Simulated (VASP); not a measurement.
# Ta2O5 (P1) in VASP: notebook

Ta2O5 is run at these levels: PBEsol; tasks: single point.

All numbers are computed with VASP 6.6.1; they aren't measurements. Logs are shortened: lines on timing, memory, paths and dates and some standing lists are left out, and cuts for length are marked.

### Step 1. The cell of the first run

The typed cell holds 7 atoms: a = 3.901 Å, b = 3.901 Å, c = 5.749 Å, α = 110.49°, β = 110.49°, γ = 81.18°.

### Step 2. Single point, PBEsol

Contents of INCAR:

```
SYSTEM = Ta2O5
  PREC = Accurate
  ENCUT = 700
  EDIFF = 1E-6
  ISMEAR = 0
  SIGMA = 0.05
  LREAL = .FALSE.
  LASPH = .TRUE.
  NELM = 120
  ALGO = Normal
  ISIF = 2
  LWAVE = .FALSE.
  LCHARG = .FALSE.
  GGA = PS
  NBANDS = 37
  GGA_COMPAT = .FALSE.
```

Contents of KPOINTS:

```
Automatic mesh
0
G
  8 8 6
  0 0 0
```

Contents of POSCAR:

```
Ta2O5
1.0
    2.9621467559     -2.5380406594      0.0166874682
    2.9621467559      2.5380406594      0.0166874682
   -2.6788125954      0.0000000000      5.0872750641
Ta O
2 5
Direct
    0.2312115468      0.1509661098      0.2922341406
    0.8490338902      0.7687884532      0.7077658594
    0.6473947007      0.2383633961      0.6213145700
    0.2554770514      0.1261525074      0.9261455928
    0.2866026456      0.7418072170      0.4698312951
    0.9022573552      0.7729328112      0.0135169974
    0.7900464665      0.3810151619      0.3183480202
```

Potentials or basis: VASP PAW PBE potentials, release 64 (Ta_sv_GW, O).

On the command line:

```sh
> cat potpaw_PBE.64/Ta_sv_GW/POTCAR potpaw_PBE.64/O/POTCAR > POTCAR
> mpirun -np 1 vasp_std > vasp.out
```

OUTCAR:

```text
SYSTEM = Ta2O5
   PREC = Accurate
   ENCUT = 700
   EDIFF = 1E-6
   ISMEAR = 0
   LREAL = .FALSE.
   LASPH = .TRUE.
   NELM = 120
   ISIF = 2
   GGA = PS

 ion  position               nearest neighbor table
   1  0.231  0.151  0.292-   7 1.84   6 1.97   3 1.97   4 2.11   5 2.13   5 2.18   7 2.42   2 3.07

   2  0.849  0.769  0.708-   6 1.69   4 2.02   3 2.04   5 2.14   3 2.16   7 2.17   5 2.50   1 3.07

   3  0.647  0.238  0.621-   1 1.97   2 2.04   2 2.16
   4  0.255  0.126  0.926-   2 2.02   1 2.11
   5  0.287  0.742  0.470-   1 2.13   2 2.14   1 2.18   2 2.50
   6  0.902  0.773  0.014-   2 1.69   1 1.97
   7  0.790  0.381  0.318-   1 1.84   2 2.17   1 2.42

  LATTYP: Found a base centered monoclinic cell.
 ALAT       =     5.9243875211
 B/A-ratio  =     0.8568111557
 C/A-ratio  =     0.9704749920
 COS(beta)  =    -0.4609313626

  Lattice vectors:

 A1 = (   2.9621467559,  -2.5380406594,   0.0166874682)
 A2 = (   2.9621467559,   2.5380406594,   0.0166874682)
 A3 = (  -2.6788125954,   0.0000000000,   5.0872750641)

Analysis of symmetry for initial positions (statically):
=====================================================================
 Subroutine PRICEL returns:
 Original cell was already a primitive cell.

 Routine SETGRP: Setting up the symmetry group for a
 base centered monoclinic supercell.

 Subroutine GETGRP returns: Found  1 space group operations
 (whereof  1 operations were pure point group operations)
 out of a pool of  4 trial point group operations.

The static configuration has the point symmetry C_1 .

Analysis of symmetry for dynamics (positions and initial velocities):
=====================================================================
 Subroutine PRICEL returns:
 Original cell was already a primitive cell.

 Routine SETGRP: Setting up the symmetry group for a
 base centered monoclinic supercell.

 Subroutine GETGRP returns: Found  1 space group operations
 (whereof  1 operations were pure point group operations)
 out of a pool of  4 trial point group operations.

The dynamic configuration has the point symmetry C_1 .

 Subroutine INISYM returns: Found  1 space group operations
 (whereof  1 operations are pure point group operations),
 and found     1 'primitive' translations

----------------------------------------------------------------------------------------

                                     Primitive cell

  volume of cell :      76.7197

  direct lattice vectors                    reciprocal lattice vectors
     2.962146756 -2.538040659  0.016687468     0.168297248 -0.197002360  0.088620486
     2.962146756  2.538040659  0.016687468     0.168297248  0.197002360  0.088620486
    -2.678812595  0.000000000  5.087275064    -0.001104110  0.000000000  0.195987495

  length of vectors
     3.900800208  3.900800208  5.749469932     0.273838427  0.273838427  0.195990605

  position of ions in fractional coordinates (direct lattice)
     0.231211547  0.150966110  0.292234141
     0.849033890  0.768788453  0.707765859
     0.647394701  0.238363396  0.621314570
     0.255477051  0.126152507  0.926145593
     0.286602646  0.741807217  0.469831295
     0.902257355  0.772932811  0.013516997
     0.790046467  0.381015162  0.318348020

  ion indices of the primitive-cell ions
   primitive index   ion index
                 1           1
                 2           2
                 3           3
                 4           4
                 5           5
                 6           6
                 7           7

----------------------------------------------------------------------------------------

 KPOINTS: Automatic mesh

Automatic generation of k-mesh.
 Grid dimensions read from file:
 generate k-points for:    8    8    6

 Generating k-lattice:

  Cartesian coordinates                     Fractional coordinates (reciprocal lattice)
     0.021037156 -0.024625295  0.011077561     0.125000000  0.000000000 -0.000000000
     0.021037156  0.024625295  0.011077561     0.000000000  0.125000000 -0.000000000
    -0.000184018  0.000000000  0.032664583     0.000000000  0.000000000  0.166666667

  Length of vectors
     0.034229803  0.034229803  0.032665101

  Shift w.r.t. Gamma in fractional coordinates (k-lattice)
     0.000000000  0.000000000  0.000000000

 Subroutine IBZKPT returns following result:
 ===========================================

 Found    196 irreducible k-points:

 Following reciprocal coordinates:
            Coordinates               Weight
  0.000000  0.000000  0.000000      1.000000
  0.125000  0.000000  0.000000      2.000000
 -0.000000 -0.125000  0.000000      2.000000
  0.250000  0.000000  0.000000      2.000000
 -0.000000 -0.250000  0.000000      2.000000
  0.375000  0.000000  0.000000      2.000000
[... 16 lines left out ...]
  0.375000  0.250000 -0.000000      2.000000
 -0.250000 -0.375000  0.000000      2.000000
 [... further k-points ...]
   k-points           NKPTS =    196   k-points in BZ     NKDIM =    196   number of bands    NBANDS=     37
   number of dos      NEDOS =    301   number of ions     NIONS =      7
   total plane-waves  NPLWV =  64800
   dimension x,y,z NGX =    36 NGY =   36 NGZ =   50
   dimension x,y,z NGXF=    72 NGYF=   72 NGZF=  100
   ions per type =               2   5
   NGX,Y,Z   is equivalent  to a cutoff of  15.34, 15.34, 14.46 a.u.
   NGXF,Y,Z  is equivalent  to a cutoff of  30.69, 30.69, 28.92 a.u.
 SYSTEM =  Ta2O5
   PREC   = accura    normal or accurate (medium, high low for compatibility)
   ISTART =      0    job   : 0-new  1-cont  2-samecut
   ICHARG =      2    charge: 1-file 2-atom 10-const
   ISPIN  =      1    spin polarized calculation?
   LNONCOLLINEAR =      F non collinear calculations
   LSORBIT =      F    spin-orbit coupling
   LASPH  =      T    aspherical Exc in radial PAW
   ENCUT  =  700.0 eV  51.45 Ry    7.17 a.u.   8.42  8.42 12.40*2*pi/ulx,y,z
   NELM   =    120;   NELMIN=  2; NELMDL= -5     # of ELM steps
   EDIFF  = 0.1E-05   stopping-criterion for ELM
   LREAL  =      F    real-space projection
   EDIFFG = 0.1E-04   stopping-criterion for IOM
   NSW    =      0    number of steps for IOM
   IBRION =     -1    ionic relax: 0-MD 1-quasi-New 2-CG
   NFREE  =      0    steps in history (QN), initial steepest desc. (CG)
   ISIF   =      2    stress and relaxation
   ISYM   =      2    0-nonsym 1-usesym 2-fastsym
   POTIM  = 0.5000    time-step for ionic-motion
   TEBEG  =    0.0;   TEEND  =   0.0 temperature during run
   PSTRESS=    0.0 pullay stress
   NELECT =      56.0000    total number of electrons
   NUPDOWN=      -1.0000    fix difference up-down
   EMIN   =  10.00;   EMAX   =-10.00  energy-range for DOS
   EFERMI =   0.00;   METHOD = LEGACY
   ISMEAR =     0;   SIGMA  =   0.05  broadening in eV -4-tet -1-fermi 0-gaus
   EFERMI_NEDOS =   21; number of points for ismear=-14 and -15
   IALGO  =     38    algorithm
   IMIX   =      4    mixing-type and parameters
     AMIX     =   0.40;   BMIX     =  1.00
     AMIX_MAG =   1.60;   BMIX_MAG =  1.00
  volume/ion in A,a.u.               =      10.96        73.96
  Fermi-wavevector in a.u.,A,eV,Ry     =   1.474015  2.785485 29.561655  2.172720
  Thomas-Fermi vector in A             =   2.588838
   LORBIT       =      0    0 simple, 1 ext, 2 COOP (PROOUT), +10 PAW based schemes
   GGA     = PS    functional components
   LHFCALC =     F    Hartree Fock is set to
   AEXX    =    0.0000 exact exchange contribution
   IVDW    =     0    specifies the selected vdW correction
   LEPSILON=     F    determine dielectric tensor
   LRPA    =     F    only Hartree local field effects (RPA)
 non-spin polarized calculation
 Gauss-broadening in eV      SIGMA  =   0.05
  energy-cutoff  :      700.00
  volume of cell :       76.72
 maximum number of plane-waves:      3247
 NGX is ok and might be reduce to    36
   NGX = 17   NGY = 17   NGZ = 25

 number of electron      55.9999999 magnetization

 Free energy of the ion-electron system (eV)
  ---------------------------------------------------
  ext. energy  EPLUGINS =         0.00000000
  ---------------------------------------------------
  free energy    TOTEN  =       -72.66024482 eV

  energy without entropy =      -72.66024482  energy(sigma->0) =      -72.66024482

 E-fermi :   5.9032     XC(G=0): -11.9798

 val. band max:        5.5798854124   @ k =   0.5000   0.5000   0.5000
 cond. band min:       7.7580099845   @ k =   0.5000   0.0000   0.0000
 fundamental gap:      2.1781245720
 Fermi energy:         5.9032002947

 k-point     1 :       0.0000    0.0000    0.0000
  band No.  band energies     occupation
      1     -62.4054      2.00000
      2     -62.2737      2.00000
      3     -29.4535      2.00000
      4     -29.0543      2.00000
      5     -28.9130      2.00000
      6     -28.8015      2.00000
[... 29 lines left out ...]
     36      12.1593      0.00000
     37      12.7796      0.00000

 k-point     2 :       0.1250    0.0000    0.0000
  band No.  band energies     occupation
      1     -62.4051      2.00000
      2     -62.2738      2.00000
      3     -29.4456      2.00000
      4     -29.0586      2.00000
      5     -28.9173      2.00000
      6     -28.8077      2.00000
[... 29 lines left out ...]
     36      12.2440      0.00000
     37      12.7407      0.00000

 k-point     3 :      -0.0000   -0.1250    0.0000
  band No.  band energies     occupation
      1     -62.4051      2.00000
      2     -62.2738      2.00000
      3     -29.4473      2.00000
      4     -29.0564      2.00000
      5     -28.9147      2.00000
      6     -28.8112      2.00000
[... 29 lines left out ...]
     36      12.3239      0.00000
     37      12.8623      0.00000
[... 761 lines left out ...]
 k-point    23 :       0.3750    0.2500   -0.0000
  band No.  band energies     occupation
      1     -62.4032      2.00000
      2     -62.2740      2.00000
      3     -29.3845      2.00000
      4     -29.1104      2.00000
      5     -28.9571      2.00000
      6     -28.8316      2.00000
[... 29 lines left out ...]
     36      12.2722      0.00000
     37      12.7649      0.00000

 k-point    24 :      -0.2500   -0.3750    0.0000
  band No.  band energies     occupation
      1     -62.4032      2.00000
      2     -62.2739      2.00000
      3     -29.3902      2.00000
      4     -29.1019      2.00000
      5     -28.9577      2.00000
      6     -28.8385      2.00000
[... 29 lines left out ...]
     36      12.3229      0.00000
     37      12.6626      0.00000

 [... further k-points ...]

------------------------ aborting loop because EDIFF is reached ----------------------------------------

  FORCE on cell =-STRESS in cart. coord.  units (eV):
  Direction    XX          YY          ZZ          XY          YZ          ZX
  --------------------------------------------------------------------------------------
  -------------------------------------------------------------------------------------
  Total        2.2860820      0.4666418      9.4321656     -1.3914326      0.2814630     -1.5954061
  in kB       47.7414494      9.7451263    196.9768653    -29.0580166      5.8779399    -33.3177032
  external PRESSURE =      84.8211470 kB  Pullay stress =       0.0000000 kB

 VOLUME and BASIS-vectors are now :
 -----------------------------------------------------------------------------
  energy-cutoff  :      700.00
  volume of cell :       76.72
      direct lattice vectors                 reciprocal lattice vectors
     2.962146756 -2.538040659  0.016687468     0.168297248 -0.197002360  0.088620486
     2.962146756  2.538040659  0.016687468     0.168297248  0.197002360  0.088620486
    -2.678812595  0.000000000  5.087275064    -0.001104110  0.000000000  0.195987495

 POSITION                                       TOTAL-FORCE (eV/Angst)
 -----------------------------------------------------------------------------------
      0.34923     -0.20367      1.49305         2.719782     -0.287903     -1.981133
      2.89626     -0.20367      3.62760         4.132549      1.300358     -6.461239
      0.95936     -1.03814      3.17558        -0.650993     -0.342404      1.195752
     -1.35053     -0.32823      4.71793        -1.828991     -0.047319      1.170475
      1.78771      1.15533      2.40732         0.064094     -0.174947      0.058248
      4.92595     -0.32823      0.09672        -3.846442     -0.550641      5.538187
      2.61606     -1.03814      1.63907        -0.589999      0.102856      0.479710
 -----------------------------------------------------------------------------------
    total drift:                                0.000192     -0.000247     -0.000220

  FREE ENERGIE OF THE ION-ELECTRON SYSTEM (eV)
  ---------------------------------------------------
  free  energy   TOTEN  =       -72.6602448200 eV

  energy  without entropy=      -72.6602448200  energy(sigma->0) =      -72.66024482
```

It took 7.9 min on 1 thread of Intel Xeon 6975P-C (Granite Rapids), shared host; peak memory 0.76 GiB.

Results:

- Free energy: -72.6602 eV
- Pressure: 8.5 GPa
- Largest force: 7.779 eV/Å
- Band gap on the k mesh: 2.18 eV (least direct gap 2.46 eV)

Forces in eV/Å, atoms in the order of the input:
```
Ta   2.720 -0.288 -1.981
Ta   4.133  1.300 -6.461
O   -0.651 -0.342  1.196
O   -1.829 -0.047  1.170
O    0.064 -0.175  0.058
O   -3.846 -0.551  5.538
O   -0.590  0.103  0.480
```

Stress tensor (GPa, compression positive):
```
 4.77 -2.91 -3.33
-2.91  0.97  0.59
-3.33  0.59 19.70
```

Caveat: the cell differs from its parent crystal (all O atoms moved +0.225 Å, as atom 3 towards its neighbour atom 7 (O) at 2.260 Å); the stress differs along the axes, from 1 to 20 GPa; the PAW data sets were made with another functional, which shifts forces and pressure a little; spin-orbit coupling is left out, which moves the levels of the heavy elements. A k mesh can miss the band edges.

### Step 3. Single point, PBEsol

Contents of INCAR:

```
SYSTEM = Ta2O5
ALGO = Normal
EDIFF = 1E-6
ENCUT = 700
GGA = PS
GGA_COMPAT = .False.
ISIF = 2
ISMEAR = 0
LASPH = .True.
LCHARG = .False.
LREAL = .False.
LWAVE = .False.
NBANDS = 37
NELM = 120
PREC = Accurate
SIGMA = 0.05
```

Contents of KPOINTS:

```
k-points
0
Gamma
  8 8 6
  0 0 0
```

Contents of POSCAR:

```
Ta2O5
1.0
    2.9621467559     -2.5380406594      0.0166874682
    2.9621467559      2.5380406594      0.0166874682
   -2.6788125954      0.0000000000      5.0872750641
Ta O
2 5
Direct
    0.2312115468      0.1509661098      0.2922341406
    0.8490338902      0.7687884532      0.7077658594
    0.6497621892      0.2407308846      0.6162864526
    0.2578445399      0.1285199959      0.9211174754
    0.2889701341      0.7441747055      0.4648031777
    0.9046248437      0.7753002997      0.0084888800
    0.7924139550      0.3833826504      0.3133199028
```

Potentials or basis: VASP PAW PBE potentials, release 64 (Ta_sv_GW, O).

On the command line:

```sh
> cat potpaw_PBE.64/Ta_sv_GW/POTCAR potpaw_PBE.64/O/POTCAR > POTCAR
> mpirun -np 1 vasp_std > vasp.out
```

It took 8.9 min on 1 thread of Intel Xeon 6975P-C (Granite Rapids), shared host; peak memory 0.75 GiB.

Results (log left out):

```
Free energy            : -72.2148 eV
Pressure               : 11.5 GPa
Largest force          : 9.871 eV/Å
Band gap on the k mesh : 2.16 eV (least direct gap 2.39 eV)
```

Forces on the atoms (eV/Å):
```
Ta   3.042 -0.279 -2.137
Ta   5.006  1.640 -8.348
O   -0.719 -0.423  1.432
O   -1.997 -0.101  1.199
O    0.019 -0.229  0.080
O   -4.704 -0.720  7.287
O   -0.646  0.111  0.486
```

Stress tensor (GPa, compression positive):
```
 6.38 -3.35 -4.61
-3.35  1.40  0.39
-4.61  0.39 26.77
```

Levels at points of the mesh, in eV from the valence-band top:
| k point | band 24 | band 25 | band 26 | band 27 | band 28 | band 29 | band 30 | band 31 | band 32 | band 33 |
| --- | --- | --- | --- | --- | --- | --- | --- | --- | --- | --- |
| (0.00, 0.00, 0.00) | -2.22 | -1.71 | -1.02 | -0.88 | -0.02 | 3.17 | 3.80 | 4.39 | 4.97 | 5.22 |
| (0.50, 0.00, 0.00) | -1.71 | -1.29 | -0.74 | -0.42 | -0.23 | 2.16 | 3.66 | 4.08 | 5.06 | 5.46 |
| (0.00, 0.50, 0.00) | -2.01 | -1.63 | -1.06 | -0.64 | -0.50 | 2.57 | 4.02 | 4.57 | 4.95 | 5.46 |
| (0.50, 0.50, 0.00) | -1.53 | -1.28 | -1.00 | -0.23 | -0.06 | 3.08 | 3.12 | 4.24 | 4.83 | 5.31 |
| (0.00, 0.00, 0.50) | -1.73 | -1.28 | -1.09 | -0.71 | -0.43 | 3.42 | 4.05 | 4.38 | 5.13 | 5.27 |
| (0.50, 0.00, 0.50) | -1.66 | -1.42 | -0.90 | -0.48 | -0.12 | 3.02 | 3.26 | 4.36 | 4.95 | 5.36 |
| (0.00, 0.50, 0.50) | -2.01 | -1.69 | -0.90 | -0.81 | -0.63 | 3.08 | 4.16 | 4.40 | 4.98 | 5.64 |
| (0.50, 0.50, 0.50) | -1.91 | -1.01 | -0.90 | -0.41 | 0.00 | 2.84 | 3.57 | 3.93 | 4.84 | 5.25 |

Caveat: the cell differs from its parent crystal (all O atoms moved +0.263 Å, as atom 3 towards its neighbour atom 7 (O) at 2.260 Å); the stress differs along the axes, from 1 to 27 GPa; the PAW data sets were made with another functional, which shifts forces and pressure a little; spin-orbit coupling is left out, which moves the levels of the heavy elements.
